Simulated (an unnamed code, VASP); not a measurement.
**InP: VASP beside the unnamed code**

Wanted: the spread between two codes on one cell, functional and k mesh. Of the first pair: The structure shown is the end of the unnamed-code relaxation below.

Calculated with the unnamed code; plane waves, with VASP 6.6.1 beside it; r2SCAN.

### Step 1. Set-up

The structure is orthorhombic, space group Imm2 (No. 44). The conventional cell has a = 4.010 Å, b = 4.180 Å, c = 6.031 Å, α = 90.00°, β = 90.00°, γ = 90.00°. Nearest to P lie 4 In at 2.53 to 2.55 Å. In has 4 P at 2.53 to 2.55 Å nearest. Farther neighbours are not listed.

As a file:

```cif
data_structure
_symmetry_space_group_name_H-M 'Imm2'
_symmetry_Int_Tables_number 44
_cell_length_a 4.0100
_cell_length_b 4.1804
_cell_length_c 6.0308
_cell_angle_alpha 90.000
_cell_angle_beta 90.000
_cell_angle_gamma 90.000
_cell_volume 101.10
loop_
_atom_site_label
_atom_site_type_symbol
_atom_site_symmetry_multiplicity
_atom_site_Wyckoff_symbol
_atom_site_fract_x
_atom_site_fract_y
_atom_site_fract_z
_atom_site_occupancy
P1 P 2 b 0.50000 0.00000 0.25347 1
In1 In 2 a 0.50000 0.50000 0.49653 1
```

### Step 2. The unnamed code: relaxation, r2SCAN

The unnamed code runs on its PAW soft_1 files.

This run makes the geometry at which the two programs are then compared.

input.yaml

```yaml
crystal:
  lattice:
    - [-0.0598643625, 2.8953878328, 3.0004440523]
    - [2.8953878328, -0.0598643625, 3.0004440523]
    - [2.8355234703, 2.8355234703, 0.0]
  atoms:
    - { symbol: P, position: [0.747418735, 0.747418735, 0.752581265] }
    - { symbol: In, position: [0.002581265, 0.002581265, -0.002581265] }
  conventional_axes: [[0, 0, 1], [1, -1, 0], [1, 1, -1]]
kpoints:
  mp_grid: { grid: [12, 12, 12] }
hamiltonian:
  xc: r2scan
  pseudopotentials: { kind: paw, paw: { folder: soft_1 } }
scf:
  occupations: { method: gaussian, width: 0.02 }
output:
  forces: true
  stress: true
  eigenvalues: true
relax:
  adjacent_minimum: "off"
  f_tol: 0.001
  max_steps: 60
  cell: { stress_tol: 0.01, fix: [a, angles] }
```

Run with:

```bash
dft run input.yaml --threads 4 --pin off --max-ram 10240MiB --backend cpu --events-out ev --progress --plain --runs-dir out
```

Numbers of over 12 decimals in the logs are rounded to 6 here.

What it wrote:

```text
Engine: dft, aarch64-unknown-linux-gnu
Pseudopotentials: kind: paw
Pseudopotential: P, paw, valence charge 5, recommended cutoff 500 eV (meta_gga), soft_1/P.paw
Pseudopotential: In, paw, valence charge 13, recommended cutoff 500 eV (meta_gga), soft_1/In.paw
Functional definition: r2SCAN
  parameter k0 = 0.174
  parameter k1 = 0.065
  parameter a1 = 4.9479
  exchange = r2scan_x(k0 = k0, k1 = k1, a1 = a1)
  correlation = r2scan_c
Crystal: 2 atoms, lattice volume = 50.286 Å³
Basis set: ecut = 500 eV, 1307 PW (Γ), exchange–correlation on 128×128×120 points (64 copies of the dense FFT grid, shifted against one another)
Bands: 13, of which v1, the nominal top of the filled ones, is band 9 counted from 1 (8 counted from 0)
Symmetry: 4 space group operations
Space group: Imm2 (ITA 44), of the structure as read, at distance tolerance 3.7e-5 Å
k-points: 280 of 1728 (time reversal used)
Non-local potential: P, projectors of the file, l = 0: 2, l = 1: 2, l = 2: 1
Non-local potential: In, projectors of the file, l = 0: 2, l = 1: 2, l = 2: 2, l = 3: 1
PAW form: soft (Blöchl's): semilocal exchange-correlation on the pseudo side does not see the compensation charge
PAW frozen core: P, regenerated for the run's functional (the file was generated under x = pbe(κ = 0.804, μ = 0.219515), c = pbe(β = 0.066725))
PAW frozen core: In, regenerated for the run's functional (the file was generated under x = pbe(κ = 0.804, μ = 0.219515), c = pbe(β = 0.066725))
PAW one-centre angular grid: P, 302 points (default); XC on 160 Gauss nodes
PAW one-centre angular grid: In, 590 points (default); XC on 160 Gauss nodes
Initial density: superposition of atomic densities (chi_scale 0.1, normalization cell, long waves kept (reshape's long-wave potential 0.00 eV rms))
Initial wavefunctions: pseudopotential atomic-orbital guess
Functional: x = r2scan, c = r2scan; τ floored in thin density (d = 2e-4 eV/Å³)
SCF iter   1: F=—  HF=-6371.864198 eV  |F-HF|=—  |Δ(HF+E_count)|=         —  Δρ=3.59e-2  dr2=8.14e-1  dr2_τ=2.42e-2  ethr=3.10e-3  ⟨swp⟩=6.6  Hψ=25865  notcnv=0
preconditioner: auto → none  [insulator: Δε(μ)=1.072 eV  Ē_g=15.326 eV  σ=0.020 eV  W_gap=1.00  n_scr=14 (ndim 8)  ℏωp=22.2 eV  f_vac=0.000  D(μ)=0.00/eV (n_scr^D=0)  ε∞_Penn≈3.1]
SCF iter   2: F=—  HF=-6371.759090 eV  |F-HF|=—  |Δ(HF+E_count)|=   1.05e-1  Δρ=1.67e-2  dr2=8.52e-2  dr2_τ=1.94e-3  ethr=3.10e-3  ⟨swp⟩=3.2  Hψ=8323  notcnv=0
SCF iter   3: F=—  HF=-6371.774405 eV  |F-HF|=—  |Δ(HF+E_count)|=   1.53e-2  Δρ=5.94e-3  dr2=1.33e-2  dr2_τ=4.85e-4  ethr=4.73e-4  ⟨swp⟩=2.9  Hψ=6246  notcnv=0
SCF iter   4: F=—  HF=-6371.775768 eV  |F-HF|=—  |Δ(HF+E_count)|=   1.36e-3  Δρ=9.03e-4  dr2=3.44e-4  dr2_τ=1.10e-5  ethr=7.37e-5  ⟨swp⟩=3.4  Hψ=7414  notcnv=0
SCF iter   5: F=—  HF=-6371.775672 eV  |F-HF|=—  |Δ(HF+E_count)|=   9.60e-5  Δρ=1.71e-4  dr2=5.79e-6  dr2_τ=4.04e-7  ethr=1.91e-6  ⟨swp⟩=2.0  Hψ=6250  notcnv=0
SCF iter   6: F=—  HF=-6371.775674 eV  |F-HF|=—  |Δ(HF+E_count)|=   1.94e-6  Δρ=2.68e-5  dr2=3.80e-7  dr2_τ=1.75e-8  ethr=3.22e-8  ⟨swp⟩=3.0  Hψ=6984  notcnv=0
SCF iter   7: F=-6371.775674 eV  HF=-6371.775674 eV  |F-HF|=3.53e-9  |Δ(HF+E_count)|=   8.32e-8  Δρ=6.35e-6  dr2=2.59e-8  dr2_τ=3.47e-10  ethr=5.56e-10  ⟨swp⟩=7.4  Hψ=19408  notcnv=0
SCF 1 converged in 7 iterations: F = -6371.775674 eV  dr2 = 2.59e-8
  greatest PAW one-centre occupation: 0.981 electrons in one spin orbital (limit 2), on the In atom at site 1 (counted from 0), in its partial waves of l = 2
relax step   1: F+E_penalty+E_count = -6371.77567402 eV  Δ(F+E_penalty+E_count) = +0.000e0 eV  max|allowed force component| = 9.565e-2 eV/Å  Δτ_max = 0.0000 Å  P = +1.763 GPa  Ω = 50.286 Å³  fix = [a, alpha, beta, gamma]  reactions: a +4.623 GPa  (7 SCF iters, dr2 threshold 1.00e-7 eV, accepted)
[...]
relax step   2: F+E_penalty+E_count = -6371.77662947 eV  Δ(F+E_penalty+E_count) = -9.554e-4 eV  max|allowed force component| = 2.697e-3 eV/Å  Δτ_max = 0.0059 Å  P = +1.254 GPa  Ω = 50.599 Å³  energy of the carried Pulay correction = -1.677e-5 eV  fix = [a, alpha, beta, gamma]  reactions: a +3.939 GPa  (5 SCF iters, dr2 threshold 2.00e-7 eV, accepted)
[...]
relax step   3: F+E_penalty+E_count = -6371.77665317 eV  Δ(F+E_penalty+E_count) = -2.369e-5 eV  max|allowed force component| = 1.652e-4 eV/Å  Δτ_max = 0.0006 Å  P = +1.327 GPa  Ω = 50.549 Å³  energy of the carried Pulay correction = -1.411e-5 eV  fix = [a, alpha, beta, gamma]  reactions: a +3.982 GPa  (4 SCF iters, dr2 threshold 3.67e-8 eV, accepted)
[...]
relax step   4: F+E_penalty+E_count = -6371.77666762 eV  Δ(F+E_penalty+E_count) = -1.445e-5 eV  max|allowed force component| = 1.376e-4 eV/Å  Δτ_max = 0.0000 Å  P = +1.328 GPa  Ω = 50.549 Å³  fix = [a, alpha, beta, gamma]  reactions: a +3.982 GPa  stress off target by 1.39e-3 GPa on what of the cell is left free  SCF on the basis re-selected at this cell (its energy is not comparable with the rows above)  (7 SCF iters)
basis re-selected at this cell: Δ(F+E_penalty+E_count) = -1.445e-5 eV, ΔP = +0.000 GPa vs the last step (what re-selecting the basis moved, of the pressure what is left beyond the Pulay correction that the steps carried, after the strain that the cell walked since its last selection, with what the two solves' SCF thresholds leave and, on support functions, any second-order correction that the steps lacked; it is no m [...]
SCF converged after 7 iterations
Free energy (F): -6371.776668 eV
Harris-Foulkes:  -6371.776668 eV  (|F-HF|=3.64e-12)
Internal energy: -6371.776668 eV  (E = F + TS)
E sigma→0 (E₀):  -6371.776668 eV
Fermi energy:    7.457414 eV
--- Per-component energies (eV) ---
  E_band       = -61.687239
  E_kinetic    = 287.426493
  E_local      = -1334.294986  (includes V_loc(G=0)·N_el)
  E_nonlocal   = 359.238669
  E_hartree    = 536.378363
  E_xc         = -199.425163
  E_vxc        = -159.561851  (∫ρ·V_xc dr)
  E_paw        = -4802.751609  (= ΣΔE_a)
  E_vpaw       = -296.617783  (= ΣTr[D̂ρ^β])
  E_aug_tail   = -0.000083  (compensation charges beyond the density's cutoff)
  E_vtau       = 9.365577  (kinetic-family band-sum trace: ∫τ·v_τ [+ j·A + Jᵃ·Aᵃ] dr)
  E_ewald      = -1219.223058
  E_core_change = 0.874707  (= ΣΔE_core)
  E_smearing   = -0.000000  (= −TS)
  E_closure    = 0.000000  (closes the sum)
  Σ components = -6371.776668   (vs F -6371.776668, Δ=0.00e0)
--- Forces (eV/Å), atoms counted from 1 ---
  atom   1  P     -0.00000000     0.00000000     0.00013831
  atom   2  In     0.00000000    -0.00000000    -0.00013685
  max |Σ_I F_I| component: 1.45e-6 eV/Å
--- Stress (GPa, compression-positive) ---
        1.990736       1.991201      -0.000000
        1.991201       1.990736      -0.000000
       -0.000000      -0.000000       0.001388
  P = ⅓ Tr σ = 1.3276 GPa (13.276 kbar)
--- Band table (eV; the first three rows and the last of 280) ---
  k-point 0: bands = [... 5 lower, -5.1643, 6.6426, 6.7191, 7.0277, 7.8871, 10.9787, 11.3233, 11.4661]
  k-point 1: bands = [... 5 lower, -5.0774, 6.0148, 6.6332, 6.7083, 8.4517, 11.1321, 11.3672, 11.5610]
  k-point 2: bands = [... 5 lower, -4.8247, 4.7436, 6.4237, 6.4351, 8.8464, 11.4991, 11.5213, 12.0100]
  k-point 279: bands = [... 5 lower, -2.8093, 0.7693, 4.3428, 4.8077, 8.8145, 9.7643, 16.3635, 17.0558]
--- Relaxed structure (3 steps of the walk, 3 accepted, 1 SCFs on fresh bases) ---
  F+E_penalty+E_count = -6371.77666762 eV   max|allowed force component| = 1.376e-4 eV/Å   (the final SCF, on the basis selected at the relaxed cell)
  cell:  # Å, volume = 50.5487 Å³
    - [-0.060223, 2.895746, 3.015414]
    - [2.895746, -0.060223, 3.015414]
    - [2.8355234703, 2.8355234703, 0.0]
  atoms:
    - { symbol: P, position: [0.746532, 0.746532, 0.753468] }
    - { symbol: In, position: [0.0034679, 0.0034679, -0.0034679] }
```

It took 94 s on 4 threads of Arm Neoverse N1, shared host; peak memory 0.73 GiB.

The column dr2 measures how far the density is from self-consistency, as an energy; F and HF (Harris–Foulkes) agree once it is small.

### Step 3. VASP: single point, r2SCAN, cell relaxed in part, pair 1

The same cell, functional, mesh and smearing now go to VASP, with its own data sets.

Lines of VASP's logs that name or quote its potential files are left out.

INCAR

```
SYSTEM = InP
PREC = Accurate
ENCUT = 550
EDIFF = 1E-06
NELM = 120
ISMEAR = 0
SIGMA = 0.02
LREAL = .FALSE.
ALGO = Normal
METAGGA = R2SCAN
LASPH = .TRUE.
NBANDS = 15
LORBIT = 11
LWAVE = .FALSE.
LCHARG = .FALSE.
ISIF = 2
GGA_COMPAT = .FALSE.
EFERMI = MIDGAP
LMIXTAU = .TRUE.
KPAR = 2
```

POSCAR

```
InP
1.0
   -0.0602228066      2.8957462769      3.0154141161
    2.8957462769     -0.0602228066      3.0154141161
    2.8355234703      2.8355234703      0.0000000000
P In
1 1
Direct
    0.7465320953      0.7465320953      0.7534679047
    0.0034679047      0.0034679047      0.9965320953
```

KPOINTS

```
Automatic mesh
0
Gamma
12 12 12
0 0 0
```

Potentials, in the order of the species: P and In_d (PBE family, release 64).

Run with:

```bash
mpirun -np 2 vasp_std
```

What it wrote:

```text
[banner, memory and clock lines left out]
running    2 mpi-ranks, on    1 nodes
 distrk:  each k-point on    1 cores,    2 groups
 distr:  one band on    1 cores,    1 groups

 POSCAR found type information on POSCAR P In
 POSCAR found :  2 types and       2 ions
|                                                                             |
|               ----> ADVICE to this user running VASP <----                  |
|                                                                             |
|     You enforced a specific xc type in the INCAR file but a different       |
|     [... a line on the potential file left out ...]
|     I HOPE YOU KNOW WHAT YOU ARE DOING!                                     |
|                                                                             |

 LDA part: xc-table for (None), standard interpolation
 POSCAR, INCAR and KPOINTS ok, starting setup
 FFT: planning ... GRIDC
 FFT: planning ... GRID_SOFT
 FFT: planning ... GRID
 WAVECAR not read
 entering main loop
       N       E                     dE             d eps       ncg     rms          rms(c)
DAV:   1     0.913937021754E+02    0.91394E+02   -0.89527E+03  8421   0.143E+03
DAV:   2    -0.276503095100E+02   -0.11904E+03   -0.11425E+03  9093   0.324E+02
DAV:   3    -0.356528674645E+02   -0.80026E+01   -0.79564E+01 11053   0.839E+01
DAV:   4    -0.358729432017E+02   -0.22008E+00   -0.21999E+00 10867   0.147E+01
DAV:   5    -0.358830695579E+02   -0.10126E-01   -0.10126E-01 12814   0.267E+00    0.746E+00
DAV:   6    -0.322646742778E+02    0.36184E+01   -0.21100E+00 10605   0.339E+01    0.401E+00
DAV:   7    -0.322647423532E+02   -0.68075E-04   -0.65607E-01  9625   0.112E+01    0.239E+00
DAV:   8    -0.322043385280E+02    0.60404E-01   -0.34032E-01  8575   0.713E+00    0.135E+00
DAV:   9    -0.322104159540E+02   -0.60774E-02   -0.26821E-01  8421   0.520E+00    0.572E-01
DAV:  10    -0.321793482186E+02    0.31068E-01   -0.32284E-02  8463   0.181E+00    0.217E-01
DAV:  11    -0.322730619363E+02   -0.93714E-01   -0.59965E-02  8407   0.230E+00    0.164E-01
DAV:  12    -0.322713639729E+02    0.16980E-02   -0.22253E-03 11991   0.541E-01    0.642E-02
DAV:  13    -0.322740696222E+02   -0.27056E-02   -0.17194E-03  8806   0.432E-01    0.633E-02
DAV:  14    -0.322737243617E+02    0.34526E-03   -0.22035E-04 10549   0.191E-01    0.298E-02
DAV:  15    -0.322740699690E+02   -0.34561E-03   -0.19291E-04  8575   0.172E-01    0.180E-02
DAV:  16    -0.322740839474E+02   -0.13978E-04   -0.14020E-05 10374   0.400E-02    0.119E-02
DAV:  17    -0.322740849966E+02   -0.10491E-05   -0.52903E-07  8326   0.662E-03    0.149E-02
DAV:  18    -0.322740874250E+02   -0.24284E-05   -0.23580E-06  8932   0.200E-02    0.248E-03
DAV:  19    -0.322740894430E+02   -0.20180E-05   -0.13893E-06  7037   0.136E-02    0.422E-03
DAV:  20    -0.322740896007E+02   -0.15771E-06   -0.20697E-07  5257   0.732E-03
   1 F= -.32274090E+02 E0= -.32274090E+02  d E =0.000000E+00
```

Parts of OUTCAR (step 3):

```text
ion  position               nearest neighbor table
   1  0.747  0.747  0.753-   2 2.53   2 2.53   2 2.55   2 2.55
   2  0.003  0.003  0.997-   1 2.53   1 2.53   1 2.55   1 2.55

  LATTYP: Found a body centered orthorhombic cell.
 ALAT       =     4.0100357481
 B/A-ratio  =     1.0424773819
 C/A-ratio  =     1.5039337829

 Subroutine GETGRP returns: Found  4 space group operations
 (whereof  4 operations were pure point group operations)

The static configuration has the point symmetry C_2v.

 Found    280 irreducible k-points:

   k-points           NKPTS =    280   k-points in BZ     NKDIM =    280   number of bands    NBANDS=     15

   dimension x,y,z NGX =    32 NGY =   32 NGZ =   32
   dimension x,y,z NGXF=    64 NGYF=   64 NGZF=   64

   ENCUT  =  550.0 eV  40.42 Ry    6.36 a.u.   8.00  8.00  7.67*2*pi/ulx,y,z

   NELECT =      18.0000    total number of electrons

 k-points in reciprocal lattice and weights: Automatic mesh
   0.00000000  0.00000000  0.00000000       0.001
   0.08333333  0.00000000  0.00000000       0.002
   0.16666667  0.00000000  0.00000000       0.002
   0.25000000  0.00000000  0.00000000       0.002
   0.33333333  0.00000000  0.00000000       0.002
   0.41666667  0.00000000  0.00000000       0.002
   0.50000000  0.00000000  0.00000000       0.001
   0.08333333  0.08333333  0.00000000       0.001
   0.16666667  0.08333333  0.00000000       0.002
[...]
0.25000000  0.25000000  0.50000000       0.001
  -0.25000000  0.25000000  0.50000000       0.001

 average (electrostatic) potential at core
       1 -85.7819       2-101.2702

 E-fermi :   5.6284

 k-point     1 :       0.0000    0.0000    0.0000
  band No.  band energies     occupation
    ...
      5      -9.5061      2.00000
      6      -6.9986      2.00000
      7       4.8085      2.00000
      8       4.8842      2.00000
      9       5.1958      2.00000
     10       6.0610      0.00000
     11       9.1604      0.00000
     12       9.5073      0.00000
     13       9.6475      0.00000
     14      14.0337      0.00000
    ...

 k-point     2 :       0.0833    0.0000    0.0000
  band No.  band energies     occupation
    ...
      5      -9.5058      2.00000
      6      -6.9176      2.00000
      7       3.9934      2.00000
      8       4.7440      2.00000
      9       5.1152      2.00000
     10       6.6961      0.00000
     11       9.2545      0.00000
     12       9.5947      0.00000
     13       9.7776      0.00000
     14      14.1059      0.00000
    ...

 k-point     3 :       0.1667    0.0000    0.0000
  band No.  band energies     occupation
    ...
      5      -9.5046      2.00000
      6      -6.6822      2.00000
      7       2.6763      2.00000
      8       4.5197      2.00000
      9       4.9153      2.00000
     10       7.2061      0.00000
     11       9.6926      0.00000
     12       9.8751      0.00000
     13      10.0823      0.00000
     14      13.7531      0.00000
    ...

  Total        0.5890293      0.5890293     -0.0444774      0.6329886      0.0000000      0.0000000
  in kB       18.6697032     18.6697032     -1.4097442     20.0630227      0.0000000      0.0000000
  external PRESSURE =      11.9765540 kB  Pullay stress =       0.0000000 kB

  energy-cutoff  :      550.00
  volume of cell :       50.55
      direct lattice vectors                 reciprocal lattice vectors
    -0.060222807  2.895746277  3.015414116    -0.169149266  0.169149266  0.165814704
     2.895746277 -0.060222807  3.015414116     0.169149266 -0.169149266  0.165814704
     2.835523470  2.835523470  0.000000000     0.176334284  0.176334284 -0.165814704

 POSITION                                       TOTAL-FORCE (eV/Angst)
 -----------------------------------------------------------------------------------
      4.25329      4.25329      4.50221         0.000000      0.000000      0.003158
      2.83552      2.83552      0.02091        -0.000000     -0.000000     -0.003158
 -----------------------------------------------------------------------------------
    total drift:                                0.000000      0.000000      0.000441

  FREE ENERGIE OF THE ION-ELECTRON SYSTEM (eV)
  ---------------------------------------------------
  free  energy   TOTEN  =       -32.2740896007 eV

  energy  without entropy=      -32.2740896007  energy(sigma->0) =      -32.27408960

 total charge
# of ion       s       p       d       tot
------------------------------------------
    1        1.018   1.514   0.000   2.532
    2        0.818   0.797   9.903  11.518
--------------------------------------------------
tot          1.835   2.311   9.903  14.050

[... 3 further parts left out ...]
```

The run ends at a pressure of 1.20 GPa, with forces up to 0.0032 eV/Å.

### Step 4. Comparison

Known differences besides the potentials themselves: VASP keeps PBE cores, the unnamed code makes them for the functional; the cutoff is 500 eV in the unnamed code and 550 eV in VASP; the unnamed code's pressure holds a Pulay correction, VASP's none. Total energies have different zeros and are not compared.

Both answers:

```
              quantity  unnamed  VASP  difference
        pressure (GPa)    1.33   1.20       +0.13
gap on the k mesh (eV)   0.859  0.865      -0.006
```

The largest component of a force difference here is 3 meV/Å. A gap on the mesh is an upper bound, since the band edges may lie between its points.

### Step 5. The unnamed code: relaxation, r2SCAN

The two programs are compared at the cell with which this relaxation starts, whose forces are those of its first step.

The structure compared here is the start of the unnamed-code relaxation; VASP solves that cell, so the two are compared at the walk's first step.

input.yaml, the sections that differ from step 2:

```yaml
crystal:
  lattice:
    - [-0.0448130779, 2.909873251, 2.9851651019]
    - [2.909873251, -0.0448130779, 2.9851651019]
    - [2.8650601731, 2.8650601731, 0.0]
  atoms:
    - { symbol: P, position: [0.7482908336, 0.7482908336, 0.7517091664] }
    - { symbol: In, position: [0.0017091664, 0.0017091664, -0.0017091664] }
  conventional_axes: [[0, 0, 1], [1, -1, 0], [1, 1, -1]]
# kpoints, hamiltonian, scf, output, relax: as in step 2
```

Run with:

```bash
dft run input.yaml --threads 4 --pin off --max-ram 10240MiB --backend cpu --events-out ev --progress --plain --runs-dir out
```

What it wrote:

```text
[...]
Crystal: 2 atoms, lattice volume = 50.541 Å³
Basis set: ecut = 500 eV, 1307 PW (Γ), exchange–correlation on 128×128×120 points (64 copies of the dense FFT grid, shifted against one another)
Bands: 13, of which v1, the nominal top of the filled ones, is band 9 counted from 1 (8 counted from 0)
Symmetry: 4 space group operations
[...]
k-point 279: bands = [... 5 lower, -2.8377, 0.7692, 4.3107, 4.6513, 8.7758, 9.5684, 16.3358, 16.9489]
--- Relaxed structure (3 steps of the walk, 3 accepted, 1 SCFs on fresh bases) ---
[...]
cell:  # Å, volume = 50.8094 Å³
    - [-0.045096, 2.910156, 3.000444]
    - [2.910156, -0.045096, 3.000444]
    - [2.865060, 2.865060, 0.0]
  atoms:
    - { symbol: P, position: [0.747419, 0.747419, 0.752581] }
    - { symbol: In, position: [0.00258126, 0.00258126, -0.00258126] }
[key lines of the parts left out:]
SCF converged after 7 iterations
Free energy (F): -6371.787992 eV
Fermi energy:    7.355895 eV
P = ⅓ Tr σ = 0.9779 GPa (9.779 kbar)
```

The job ended after 89 s (4 threads of Arm Neoverse N1, shared host; peak memory 0.73 GiB).

(Continued in part 2 of 2.)

[Lines on the potential files, build, host, timing and source positions are cut from VASP's logs without a mark.]

[Logs are printed without paths, hosts, clocks, repeated set-up lines and the standing remarks that a program may print on its own settings, such as how far it seeks lower states.]

[Hosts, paths, dates, database ids (printed as entryN), source tags and the programs' standing remarks are cut or masked in the printed files.]

[VASP runs that did not converge can be left out without a line of their own.]
